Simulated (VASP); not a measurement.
## Gap of HfO2, level by level

How does the gap of HfO2 depend on the functional? The levels: LDA, PBEsol, PBE, r2SCAN, TB-mBJ, AM05, BLYP, HSE06, PBE + SOC and TB-mBJ + SOC. The start is a cell from a database of measured crystal structures.

Method: LDA; plane waves and PAW (Hf_pv, O), in the first sound run; inputs show where later runs differ, in VASP 6.6.1.

### 1. Starting point

The structure is monoclinic, space group P2_1/c (No. 14). Conventional cell: a = 5.118 Å, b = 5.186 Å, c = 5.284 Å, α = 90.00°, β = 99.35°, γ = 90.00°. Hf has 7 O at 2.03 to 2.25 Å nearest. Nearest to O lie 4 Hf at 2.14 to 2.25 Å. O has 3 Hf at 2.03 to 2.12 Å nearest. Farther neighbours and most contacts between anions are not listed.

### 2. Bands with LDA, k 3×3×3

Levels along the symmetry lines show where the bands peak and cross; KPOINTS_OPT computes them in the converged potential. LDA, the lowest rung, knows the local density alone.

File INCAR:

```
SYSTEM = HfO2
PREC = Accurate
ENCUT = 520
EDIFF = 1E-06
NELM = 100
ISMEAR = 0
SIGMA = 0.02
LREAL = .FALSE.
ALGO = Normal
GGA = CA
NBANDS = 72
LASPH = .TRUE.
LORBIT = 11
LWAVE = .FALSE.
LCHARG = .FALSE.
KPAR = 2
NCORE = 4
```

File POSCAR:

```
HfO2
1.0
    5.1180000000      0.0000000000      0.0000000000
    0.0000000000      5.1857000000      0.0000000000
   -0.8586630598      0.0000000000      5.2138671406
Hf O
4 8
Direct
    0.2755000000      0.0397000000      0.2080000000
    0.7245000000      0.5397000000      0.2920000000
    0.7245000000      0.9603000000      0.7920000000
    0.2755000000      0.4603000000      0.7080000000
    0.4487000000      0.7581000000      0.4801000000
    0.5513000000      0.2581000000      0.0199000000
    0.5513000000      0.2419000000      0.5199000000
    0.4487000000      0.7419000000      0.9801000000
    0.0742000000      0.3316000000      0.3467000000
    0.9258000000      0.8316000000      0.1533000000
    0.9258000000      0.6684000000      0.6533000000
    0.0742000000      0.1684000000      0.8467000000
```

File KPOINTS:

```
Automatic mesh
0
Gamma
3 3 3
0 0 0
```

File KPOINTS_OPT:

```
Line mode
12
Line-mode
Reciprocal
  0.00000000   0.00000000   0.00000000 GAMMA
  0.00000000   0.00000000   0.50000000 Y

  0.00000000   0.00000000   0.50000000 Y
 -0.43273102   0.00000000   0.57260065 H

 -0.43273102   0.00000000   0.57260065 H
 -0.50000000   0.00000000   0.50000000 C

 -0.50000000   0.00000000   0.50000000 C
 -0.50000000   0.50000000   0.50000000 E

 -0.50000000   0.50000000   0.50000000 E
 -0.56726898   0.50000000   0.42739935 M1

 -0.56726898   0.50000000   0.42739935 M1
 -0.50000000   0.50000000   0.00000000 A

 -0.50000000   0.50000000   0.00000000 A
 -0.50000000   0.00000000   0.00000000 X

 -0.50000000   0.00000000   0.00000000 X
 -0.56726898   0.00000000   0.42739935 H1

 -0.43273102   0.50000000   0.57260065 M
  0.00000000   0.50000000   0.50000000 D

  0.00000000   0.50000000   0.50000000 D
  0.00000000   0.50000000   0.00000000 Z

  0.00000000   0.00000000   0.50000000 Y
  0.00000000   0.50000000   0.50000000 D
```

Potentials, in the order of the species: Hf_pv and O (PBE family, release 64).

On the command line:

```console
$ mpirun -np 8 vasp_std
```

Output:

```text
[banner, memory and clock lines left out]
running    8 mpi-ranks, on    1 nodes
 distrk:  each k-point on    4 cores,    2 groups
 distr:  one band on    4 cores,    1 groups

 POSCAR found type information on POSCAR HfO
 POSCAR found :  2 types and      12 ions
|                                                                             |
|               ----> ADVICE to this user running VASP <----                  |
|                                                                             |
|     You enforced a specific xc type in the INCAR file but a different       |
|     [... a line on the potential file left out ...]
|     I HOPE YOU KNOW WHAT YOU ARE DOING!                                     |
|                                                                             |

 LDA part: xc-table for (Slater(with rela. corr.)+CA(PZ))
 , standard interpolation
 POSCAR, INCAR and KPOINTS ok, starting setup
 FFT: planning ... GRIDC
 FFT: planning ... GRID_SOFT
 FFT: planning ... GRID
 WAVECAR not read
 entering main loop
       N       E                     dE             d eps       ncg     rms          rms(c)
DAV:   1     0.507667800673E+03    0.50767E+03   -0.47914E+04  1440   0.122E+03
DAV:   2    -0.118927783653E+03   -0.62660E+03   -0.59607E+03  1680   0.342E+02
DAV:   3    -0.152939816755E+03   -0.34012E+02   -0.33754E+02  1736   0.700E+01
DAV:   4    -0.153276619425E+03   -0.33680E+00   -0.33652E+00  1696   0.736E+00
DAV:   5    -0.153281199665E+03   -0.45802E-02   -0.45798E-02  1728   0.801E-01    0.110E+02
DAV:   6    -0.133881245666E+03    0.19400E+02   -0.51528E+01  1528   0.311E+01    0.869E+01
DAV:   7    -0.133263207145E+03    0.61804E+00   -0.48032E+00  1680   0.862E+00    0.505E+01
DAV:   8    -0.133166825970E+03    0.96381E-01   -0.50113E-01  1616   0.356E+00    0.150E+01
DAV:   9    -0.133092880153E+03    0.73946E-01   -0.19237E-01  1544   0.193E+00    0.714E+00
DAV:  10    -0.133090612731E+03    0.22674E-02   -0.10531E-02  1776   0.440E-01    0.152E+00
DAV:  11    -0.133090581713E+03    0.31018E-04   -0.12456E-03  1704   0.152E-01    0.368E-01
DAV:  12    -0.133090588896E+03   -0.71827E-05   -0.37957E-05  1784   0.392E-02    0.920E-02
DAV:  13    -0.133090586990E+03    0.19054E-05   -0.84519E-06  1680   0.140E-02    0.332E-02
DAV:  14    -0.133090586907E+03    0.83249E-07   -0.16436E-06  1360   0.689E-03
   1 F= -.13309059E+03 E0= -.13309059E+03  d E =-.515917E-33
 Start KPOINTS_OPT (optional k-point list driver)
k-point batch [1-10\132]
       N       E                     dE             ncg
DAV:   1    -0.226009452879E+04   -0.83887E+04     1440
DAV:   2    -0.804486333176E+04   -0.57848E+04     1664
DAV:   3    -0.838715412876E+04   -0.34229E+03     1744
DAV:   4    -0.839170971312E+04   -0.45556E+01     1744
DAV:   5    -0.839180956517E+04   -0.99852E-01     1856
DAV:   6    -0.839181278632E+04   -0.32211E-02     1832
DAV:   7    -0.839181289928E+04   -0.11296E-03     1856
DAV:   8    -0.839181290405E+04   -0.47762E-05     1512
DAV:   9    -0.839181290430E+04   -0.24594E-06     1152
[...]
k-point batch [131-132\132]
       N       E                     dE             ncg
DAV:   1     0.149468837097E+05   -0.46653E+04      288
DAV:   2     0.137742829088E+05   -0.11726E+04      320
DAV:   3     0.137059804981E+05   -0.68302E+02      352
DAV:   4     0.137050651464E+05   -0.91535E+00      344
DAV:   5     0.137050463832E+05   -0.18763E-01      368
DAV:   6     0.137050458112E+05   -0.57194E-03      352
DAV:   7     0.137050457994E+05   -0.11822E-04      376
DAV:   8     0.137050457992E+05   -0.19833E-06      304
```

The job ended after 2.3 min (8 MPI ranks of Intel Xeon Platinum 8259CL at 2.50GHz (Skylake/Cascade Lake), shared host; peak memory 1.5 GiB; 15 min of CPU time).

The logs omit lines about the potential files and the build; timing stands in the text.

Parts of OUTCAR (step 2):

```text
ion  position               nearest neighbor table
   1  0.276  0.040  0.208-   9 2.03  10 2.07  12 2.12   5 2.14   6 2.17   8 2.23   7 2.25   3 3.31
                             4 3.43   4 3.43   2 3.45   2 3.45   3 3.45   3 3.56
   2  0.724  0.540  0.292-  10 2.03   9 2.07  11 2.12   6 2.14   5 2.17   7 2.23   8 2.25   4 3.31
                             3 3.43   3 3.43   1 3.45   1 3.45   4 3.45   4 3.56
   3  0.724  0.960  0.792-  11 2.03  12 2.07  10 2.12   7 2.14   8 2.17   6 2.23   5 2.25   1 3.31
                             2 3.43   2 3.43   4 3.45   4 3.45   1 3.45   1 3.56
   4  0.276  0.460  0.708-  12 2.03  11 2.07   9 2.12   8 2.14   7 2.17   5 2.23   6 2.25   2 3.31
                             1 3.43   1 3.43   3 3.45   3 3.45   2 3.45   2 3.56
   5  0.449  0.758  0.480-   1 2.14   2 2.17   4 2.23   3 2.25
   6  0.551  0.258  0.020-   2 2.14   1 2.17   3 2.23   4 2.25
   7  0.551  0.242  0.520-   3 2.14   4 2.17   2 2.23   1 2.25
   8  0.449  0.742  0.980-   4 2.14   3 2.17   1 2.23   2 2.25
   9  0.074  0.332  0.347-   1 2.03   2 2.07   4 2.12
  10  0.926  0.832  0.153-   2 2.03   1 2.07   3 2.12
  11  0.926  0.668  0.653-   3 2.03   4 2.07   2 2.12
  12  0.074  0.168  0.847-   4 2.03   3 2.07   1 2.12

  LATTYP: Found a simple monoclinic cell.
 ALAT       =     5.1180000000
 B/A-ratio  =     1.0132278234
 C/A-ratio  =     1.0324540836
 COS(beta)  =    -0.1624993963

 Subroutine GETGRP returns: Found  4 space group operations
 (whereof  2 operations were pure point group operations)

The static configuration has the point symmetry S_2 .
 The point group associated with its full space group is C_2h.

 Found     10 irreducible k-points:

   k-points           NKPTS =     10   k-points in BZ     NKDIM =     10   number of bands    NBANDS=     72

   dimension x,y,z NGX =    40 NGY =   40 NGZ =   40
   dimension x,y,z NGXF=    80 NGYF=   80 NGZF=   80

   ENCUT  =  520.0 eV  38.22 Ry    6.18 a.u.   9.52  9.64  9.82*2*pi/ulx,y,z

   NELECT =      88.0000    total number of electrons

 k-points in reciprocal lattice and weights: Automatic mesh
   0.00000000  0.00000000  0.00000000       0.037
   0.33333333  0.00000000  0.00000000       0.074
   0.00000000  0.33333333  0.00000000       0.074
   0.33333333  0.33333333  0.00000000       0.148
   0.00000000  0.00000000  0.33333333       0.074
   0.33333333  0.00000000  0.33333333       0.074
  -0.33333333  0.00000000  0.33333333       0.074
   0.00000000  0.33333333  0.33333333       0.148
   0.33333333  0.33333333  0.33333333       0.148
  -0.33333333  0.33333333  0.33333333       0.148

 average (electrostatic) potential at core
       1 -37.5989       2 -37.5989       3 -37.5989       4 -37.5989       5 -70.5780
       6 -70.5780       7 -70.5780       8 -70.5780       9 -70.2185      10 -70.2185
      11 -70.2185      12 -70.2185

 E-fermi :   2.8690

 k-point     1 :       0.0000    0.0000    0.0000
  band No.  band energies     occupation
    ...
     40       1.6967      2.00000
     41       2.1512      2.00000
     42       2.1793      2.00000
     43       2.5362      2.00000
     44       2.7031      2.00000
     45       7.0508      0.00000
     46       7.6375      0.00000
     47       7.8223      0.00000
     48       8.0394      0.00000
     49       8.2266      0.00000
    ...

 k-point     2 :       0.3333    0.0000    0.0000
  band No.  band energies     occupation
    ...
     40       1.8492      2.00000
     41       2.0311      2.00000
     42       2.1289      2.00000
     43       2.1645      2.00000
     44       2.6343      2.00000
     45       6.7820      0.00000
     46       7.5299      0.00000
     47       7.8000      0.00000
     48       7.8121      0.00000
     49       8.3775      0.00000
    ...

 k-point     3 :       0.0000    0.3333    0.0000
  band No.  band energies     occupation
    ...
     40       1.7522      2.00000
     41       1.8140      2.00000
     42       1.9217      2.00000
     43       2.3537      2.00000
     44       2.3959      2.00000
     45       7.6765      0.00000
     46       7.6805      0.00000
     47       7.8400      0.00000
     48       8.0416      0.00000
     49       8.2409      0.00000
    ...

  Total       -8.4061198     -9.1180152     -7.8566035      0.0000000      0.0000000     -0.4243172
  in kB      -97.3281635   -105.5706665    -90.9657260      0.0000000      0.0000000     -4.9128509
  external PRESSURE =     -97.9548520 kB  Pullay stress =       0.0000000 kB

  energy-cutoff  :      520.00
  volume of cell :      138.38
      direct lattice vectors                 reciprocal lattice vectors
     5.118000000  0.000000000  0.000000000     0.195388824  0.000000000  0.032178259
     0.000000000  5.185700000  0.000000000     0.000000000  0.192837997  0.000000000
    -0.858663060  0.000000000  5.213867141     0.000000000  0.000000000  0.191796218

 POSITION                                       TOTAL-FORCE (eV/Angst)
 -----------------------------------------------------------------------------------
      1.23141      0.20587      1.08448         0.143099      0.097828     -0.030916
      3.45726      2.79872      1.52245        -0.143099      0.097828      0.030916
      3.02793      4.97983      4.12938        -0.143099     -0.097828      0.030916
      0.80208      2.38698      3.69142         0.143099     -0.097828     -0.030916
      1.88420      3.93128      2.50318         0.023845     -0.037894     -0.082929
      2.80447      1.33843      0.10376        -0.023845     -0.037894      0.082929
      2.37513      1.25442      2.71069        -0.023845      0.037894      0.082929
      1.45487      3.84727      5.11011         0.023845      0.037894     -0.082929
      0.08206      1.71958      1.80765        -0.372777      0.192493     -0.004691
      4.60661      4.31243      0.79929         0.372777      0.192493      0.004691
      4.17728      3.46612      3.40622         0.372777     -0.192493      0.004691
     -0.34727      0.87327      4.41458        -0.372777     -0.192493     -0.004691
 -----------------------------------------------------------------------------------
    total drift:                                0.000000     -0.000000      0.000000

  FREE ENERGIE OF THE ION-ELECTRON SYSTEM (eV)
  ---------------------------------------------------
  free  energy   TOTEN  =      -133.0905869070 eV

  energy  without entropy=     -133.0905869070  energy(sigma->0) =     -133.09058691

 total charge
# of ion       s       p       d       tot
------------------------------------------
    1        0.313   6.653   1.505   8.471
    2        0.313   6.653   1.505   8.471
    3        0.313   6.653   1.505   8.471
    4        0.313   6.653   1.505   8.471
    5        1.544   3.516   0.000   5.060
    6        1.544   3.516   0.000   5.060
    7        1.544   3.516   0.000   5.060
    8        1.544   3.516   0.000   5.060
    9        1.549   3.527   0.000   5.076
   10        1.549   3.527   0.000   5.076
   11        1.549   3.527   0.000   5.076
   12        1.549   3.527   0.000   5.076
--------------------------------------------------
tot         13.625  54.780   6.022  74.428

[... 3 further parts left out ...]
```

Spin-orbit coupling is off here; with elements this heavy it splits and shifts levels by tenths of an eV or more. Harder data sets than Hf_pv exist (the GW ones), and pressures, volumes and forces can shift noticeably with them. The PAW data sets were made with PBE, though LDA sets exist; this is a small mismatch. At this level the cell is under a tension of 9.8 GPa, so at these settings it is away from equilibrium.

This step gave:

```
electronic steps                  : 14
electrons                         : 88
bands                             : 72
irreducible k points              : 10
symmetry operations               : 4
free energy (TOTEN)               : -133.0906 eV
Fermi energy                      : 2.869 eV
pressure                          : -9.795 GPa
metallic                          : no
least gap on mesh and path        : 3.931 eV
least direct gap on mesh and path : 4.004 eV
valence top at k                  : 0, 0, 0
conduction bottom at k            : -0.5, 0, 0
least direct gap at k             : -0.5183, 0, 0.1166
```

The electronic bands at the labelled points (eV, zero at the valence-band top; v1 is the highest filled band, c1 the lowest empty one):

```tsv
point	v4	v3	v2	v1	c1	c2	c3	c4
Γ	-0.55	-0.52	-0.17	0.00	4.35	4.93	5.12	5.34
0.55 of the way	-0.76	-0.61	-0.38	-0.26	4.46	4.79	4.94	5.35
Y	-0.81	-0.81	-0.49	-0.49	4.62	4.62	5.07	5.07
0.45 of the way	-0.91	-0.78	-0.52	-0.37	4.36	4.61	5.02	5.21
H	-1.07	-0.76	-0.65	-0.35	4.16	4.37	5.30	5.43
0.45 of the way	-1.05	-0.85	-0.60	-0.42	4.20	4.31	5.35	5.44
C	-0.98	-0.98	-0.50	-0.50	4.26	4.26	5.40	5.40
0.45 of the way	-0.85	-0.85	-0.62	-0.62	4.27	4.27	5.29	5.29
E	-1.04	-1.04	-0.75	-0.75	4.42	4.42	5.13	5.13
0.45 of the way	-1.04	-1.04	-0.74	-0.74	4.42	4.42	5.14	5.14
M1	-1.03	-1.03	-0.72	-0.72	4.44	4.44	5.16	5.16
0.45 of the way	-1.05	-1.05	-0.69	-0.69	4.57	4.57	5.14	5.14
A	-0.90	-0.90	-0.59	-0.59	4.67	4.67	5.11	5.11
0.45 of the way	-0.96	-0.65	-0.64	-0.39	4.31	4.60	5.10	5.34
X	-0.69	-0.58	-0.49	-0.09	3.93	4.99	5.08	5.13
0.45 of the way	-0.85	-0.84	-0.52	-0.05	3.99	4.74	5.09	5.32
H1	-1.07	-0.76	-0.65	-0.35	4.16	4.37	5.30	5.43
jump to M	-1.03	-1.03	-0.72	-0.72	4.44	4.44	5.16	5.16
0.45 of the way	-0.95	-0.95	-0.64	-0.64	4.53	4.53	5.24	5.24
D	-0.92	-0.92	-0.63	-0.63	4.81	4.81	4.95	4.95
0.45 of the way	-0.80	-0.80	-0.54	-0.54	4.89	4.89	5.11	5.11
Z	-0.81	-0.81	-0.42	-0.42	4.94	4.94	5.43	5.43
jump to Y	-0.81	-0.81	-0.49	-0.49	4.62	4.62	5.07	5.07
0.45 of the way	-0.80	-0.80	-0.59	-0.59	4.67	4.67	5.15	5.15
D	-0.92	-0.92	-0.63	-0.63	4.81	4.81	4.95	4.95
```

Of the projections kept (Hf, O), the largest for each band there; the rest of the weight can lie on other orbitals:

```tsv
point	v4	v3	v2	v1	c1	c2	c3	c4
Γ	O 0.92	O 0.88	O 0.92	O 0.99	Hf 0.94	Hf 0.98	Hf 0.84	Hf 0.90
Y	O 0.84	O 0.84	O 0.92	O 0.92	Hf 0.84	Hf 0.84	Hf 0.94	Hf 0.94
H	O 0.85	O 0.94	O 0.86	O 0.93	Hf 0.87	Hf 0.88	Hf 0.84	Hf 0.85
C	O 0.88	O 0.88	O 0.91	O 0.91	Hf 0.88	Hf 0.88	Hf 0.82	Hf 0.82
E	O 0.83	O 0.83	O 0.86	O 0.86	Hf 0.85	Hf 0.85	Hf 0.91	Hf 0.91
M1	O 0.83	O 0.83	O 0.87	O 0.87	Hf 0.85	Hf 0.85	Hf 0.91	Hf 0.91
```

Force by atom:

```tsv
atom	x (eV/Å)	y (eV/Å)	z (eV/Å)	size
Hf1	0.143	0.098	-0.031	0.176
Hf2	-0.143	0.098	0.031	0.176
Hf3	-0.143	-0.098	0.031	0.176
Hf4	0.143	-0.098	-0.031	0.176
O5	0.024	-0.038	-0.083	0.094
O6	-0.024	-0.038	0.083	0.094
O7	-0.024	0.038	0.083	0.094
O8	0.024	0.038	-0.083	0.094
O9	-0.373	0.192	-0.005	0.420
O10	0.373	0.192	0.005	0.420
O11	0.373	-0.192	0.005	0.420
O12	-0.373	-0.192	-0.005	0.420
```

The gap is 3.93 eV, indirect, from Γ to X.

(Continued in part 2 of 6.)

[Lines on the potential files, build, host, timing and source positions are cut from VASP's logs without a mark.]

[Logs are printed without paths, hosts, clocks, repeated set-up lines and the standing remarks that a program may print on its own settings, such as how far it seeks lower states.]

[Hosts, paths, dates, database ids (printed as entryN), source tags and the programs' standing remarks are cut or masked in the printed files.]

[A measured line is paired with the nearest computed mode of its activity, which favours agreement.]

[In band tables of VASP the shares of atoms and orbitals are scaled to a sum of 1 inside the atoms' spheres.]
